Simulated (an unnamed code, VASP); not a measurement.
# BaF2 (Frankdicksonite) in two plane-wave programs, part 2 of 2

Aim: how closely do two programs agree when they are given the same cell, functional and k mesh? The cell is taken from a series of VASP runs on this material, whose earlier steps may have relaxed, scaled or displaced it; both programs get it as it stands.

VASP 6.6.1 and the unnamed code.

So far. Step 4 (Comparison): A further unnamed-code single point at VASP's end cell gives -1.53 GPa where VASP has 0.00 GPa.

## (5) the unnamed code: relaxation of cell and atoms, r2SCAN with rVV10

Level of this step: the unnamed code beside VASP: Kohn-Sham DFT, plane waves, r2SCAN with rVV10 (unnamed code).

The relaxed volume is the usual yardstick between codes: its relative difference is about their pressure difference at one cell divided by the bulk modulus. The cell compared in this pair holds 59.64 Å³, against 56.46 Å³ for the pair before.

The cell is taken from a series of VASP runs on this material, whose earlier steps may have relaxed, scaled or displaced it; both programs get it as it stands.

Contents of input.yaml:

```yaml
crystal:
  lattice:
    - [0.0, 3.1009719075, 3.1009719075]
    - [3.1009719075, 0.0, 3.1009719075]
    - [3.1009719075, 3.1009719075, 0.0]
  atoms:
    - { symbol: Ba, position: [0.0, 0.0, 0.0] }
    - { symbol: F, position: [0.75, 0.75, 0.75] }
    - { symbol: F, position: [0.25, 0.25, 0.25] }
hamiltonian:
  xc: r2scan
  pseudopotentials: { kind: paw }
  dispersion: rvv10
kpoints:
  mp_grid: { grid: [6, 6, 6] }
scf:
  occupations: { method: gaussian, width: 0.03 }
relax:
  f_tol: 0.01
  max_steps: 60
  cell: { stress_tol: 0.05 }
output:
  forces: true
  stress: true
```

Launch:

```bash
$ dft run input.yaml --threads 4 --pin off --max-ram 9216MiB --backend cpu --events-out ev --progress --plain --runs-dir out
```

Numbers of over 12 decimals in the logs are rounded to 6 here.

Log:

```text
[...]
Crystal: 3 atoms, lattice volume = 59.638 Å³
Basis set: ecut = 500 eV, 1459 PW (Γ), exchange–correlation on 144×144×144 points (64 copies of the dense FFT grid, shifted against one another)
Bands: 16, of which v1, the nominal top of the filled ones, is band 12 counted from 1 (11 counted from 0)
Symmetry: 48 space group operations
[...]
k-points: 16 of 216
[...]
-0.000000      -0.000000       0.013199
  P = ⅓ Tr σ = 0.0132 GPa (0.132 kbar)
--- Relaxed structure (4 steps of the walk, 3 accepted, 1 SCFs on fresh bases) ---
[...]
cell:  # Å, volume = 58.5077 Å³
    - [0, 3.081256, 3.081256]
    - [3.081256, 0, 3.081256]
    - [3.081256, 3.081256, 0]
  atoms:
    - { symbol: Ba, position: [0, 0, 0] }
    - { symbol: F, position: [0.750000, 0.750000, 0.750000] }
    - { symbol: F, position: [0.25, 0.25, 0.25] }
[key lines of the parts left out:]
SCF converged after 6 iterations
Free energy (F): -7587.836231 eV
Fermi energy:    6.400717 eV
```

Run time: 7.3 s. Hardware: 4 threads of Arm Neoverse V2, shared host; peak memory 0.67 GiB.

## (6) VASP: relaxation of cell and atoms, r2SCAN with rVV10

The same cell, functional, mesh and smearing now go to VASP, with its own data sets and cutoff.

Contents of INCAR:

```
SYSTEM = BaF2
PREC = Accurate
ENCUT = 520
EDIFF = 1E-06
NELM = 100
ISMEAR = 0
SIGMA = 0.03
LREAL = .FALSE.
ALGO = Normal
METAGGA = R2SCAN
LUSE_VDW = .TRUE.
IVDW_NL = 2
BPARAM = 11.95
CPARAM = 0.0093
LASPH = .TRUE.
NBANDS = 18
LORBIT = 11
LWAVE = .FALSE.
LCHARG = .FALSE.
KPAR = 4
IBRION = 2
NSW = 50
ISIF = 3
EDIFFG = -0.006
```

Contents of POSCAR:

```
BaF2
1.0
    0.0000000000      3.1009719075      3.1009719075
    3.1009719075      0.0000000000      3.1009719075
    3.1009719075      3.1009719075      0.0000000000
Ba F
1 2
Direct
    0.0000000000      0.0000000000      0.0000000000
    0.7500000000      0.7500000000      0.7500000000
    0.2500000000      0.2500000000      0.2500000000
```

Contents of KPOINTS:

```
Automatic mesh
0
Gamma
6 6 6
0 0 0
```

The projector-augmented-wave data sets are Ba_sv and F (PBE family, release 64).

Launch:

```bash
$ mpirun -np 4 vasp_std
```

Log:

```text
[banner, memory and clock lines left out]
running    4 mpi-ranks, on    1 nodes
[...]
|                                                                             |
|               ----> ADVICE to this user running VASP <----                  |
|                                                                             |
|     You have switched on vdW-DFT.                                           |
|     This routine was written and supplied by Jiri Klimes. We recommend      |
|     that you carefully read and cite the following publications:            |
|       J. Klimes, D.R. Bowler, A. Michelides                                 |
|          J. Phys.: Cond Matt. 22 022201 (2010)                              |
|       J. Klimes, D.R. Bowler, A. Michelides                                 |
|          Phys. Rev. B. 83, 195131 (2011)                                    |
|     and references therein.                                                 |
|                                                                             |

[...]
DAV:  13    -0.443117732379E+02    0.71690E-04   -0.43252E-04   618   0.150E-01    0.196E-02
Total rVV10 correction in eV:      0.7484055    24.4280730
Total rVV10 correction in eV:      0.7484055    24.4280730
Total rVV10 correction in eV:      0.7484055    24.4280730
Total rVV10 correction in eV:      0.7484055    24.4280730
DAV:  14    -0.443117725719E+02    0.66601E-06   -0.12809E-05   666   0.268E-02    0.608E-03
Total rVV10 correction in eV:      0.7484032    24.4280730
Total rVV10 correction in eV:      0.7484032    24.4280730
Total rVV10 correction in eV:      0.7484032    24.4280730
Total rVV10 correction in eV:      0.7484032    24.4280730
DAV:  15    -0.443117723030E+02    0.26889E-06   -0.82080E-07   386   0.777E-03
Total rVV10 correction in eV:      0.7484255    24.4280730
Total rVV10 correction in eV:      0.7484255    24.4280730
Total rVV10 correction in eV:      0.7484255    24.4280730
Total rVV10 correction in eV:      0.7484255    24.4280730
Total rVV10 correction in eV:      0.7484159    24.4280730
Total rVV10 correction in eV:      0.7484159    24.4280730
Total rVV10 correction in eV:      0.7484159    24.4280730
Total rVV10 correction in eV:      0.7484159    24.4280730
   1 F= -.44311772E+02 E0= -.44311772E+02  d E =-.443118E+02
[...]
reached required accuracy - stopping structural energy minimisation
```

Parts of OUTCAR (step 6):

```text
  Total       -0.0005750     -0.0005750     -0.0005750     -0.0000000     -0.0000000      0.0000000
  in kB       -0.0154479     -0.0154479     -0.0154479     -0.0000000     -0.0000000      0.0000000
  external PRESSURE =      -0.0154479 kB  Pullay stress =       0.0000000 kB

 POSITION                                       TOTAL-FORCE (eV/Angst)
 -----------------------------------------------------------------------------------
      0.00000      0.00000      0.00000         0.000000     -0.000000      0.000000
      4.65146      4.65146      4.65146         0.000000      0.000000      0.000000
      1.55049      1.55049      1.55049        -0.000000     -0.000000     -0.000000
 -----------------------------------------------------------------------------------
    total drift:                                0.000000      0.000000      0.000000

  FREE ENERGIE OF THE ION-ELECTRON SYSTEM (eV)
  ---------------------------------------------------
  free  energy   TOTEN  =       -44.3117723030 eV

  energy  without entropy=      -44.3117723030  energy(sigma->0) =      -44.31177230

[... 2 parts as in an earlier step ...]

[... 2 further parts left out ...]
[key lines of the parts left out:]
E-fermi :  -2.4870
```

## (7) Side by side

What differs besides the data sets and the points named for the pairs above, as far as they apply: VASP keeps PBE cores, the unnamed code makes them for the functional; the cutoff is 500 eV in the unnamed code and 520 eV in VASP. Total energies have different zeros and are not compared.

The two programs side by side:

| quantity | unnamed code | VASP | difference |
| --- | --- | --- | --- |
| volume (Å³) | 58.51 | 59.64 | -1.90 % |
| edge a after relaxation, in the typed setting (Å) | 4.358 | 4.385 | -0.63 % |

The walks stopped with 0.01 GPa left in the unnamed code and 0.00 GPa in VASP; each walk ends within a tolerance, so the volume difference is uncertain by about these residues over the bulk modulus, most in soft cells.

A further unnamed-code single point at VASP's end cell gives -1.16 GPa where VASP has 0.00 GPa.

## (8) Outcome

```
difference in volume (relaxation of cell and atoms, LDA)               : -2.2 %
difference in volume (relaxation of cell and atoms, r2SCAN with rVV10) : -1.9 %
```

In words: The difference in volume is -2.2 % (relaxation of cell and atoms, LDA), beyond the 1.2 % picked in this series as the mark of a large difference, as far as the stopping tolerances let one tell. A pressure difference of -1.53 GPa at VASP's end cell goes with -2.2 % of volume. A pressure difference of -1.16 GPa at VASP's end cell goes with -1.9 % of volume. Such differences can come from data sets, numerical settings and the points named under the comparisons, not from the functional's error against experiment.

[Lines on the potential files, build, host, timing and source positions are cut from VASP's logs without a mark.]

[Logs are printed without paths, hosts, clocks, repeated set-up lines and the standing remarks that a program may print on its own settings, such as how far it seeks lower states.]

[Hosts, paths, dates, database ids (printed as entryN), source tags and the programs' standing remarks are cut or masked in the printed files.]
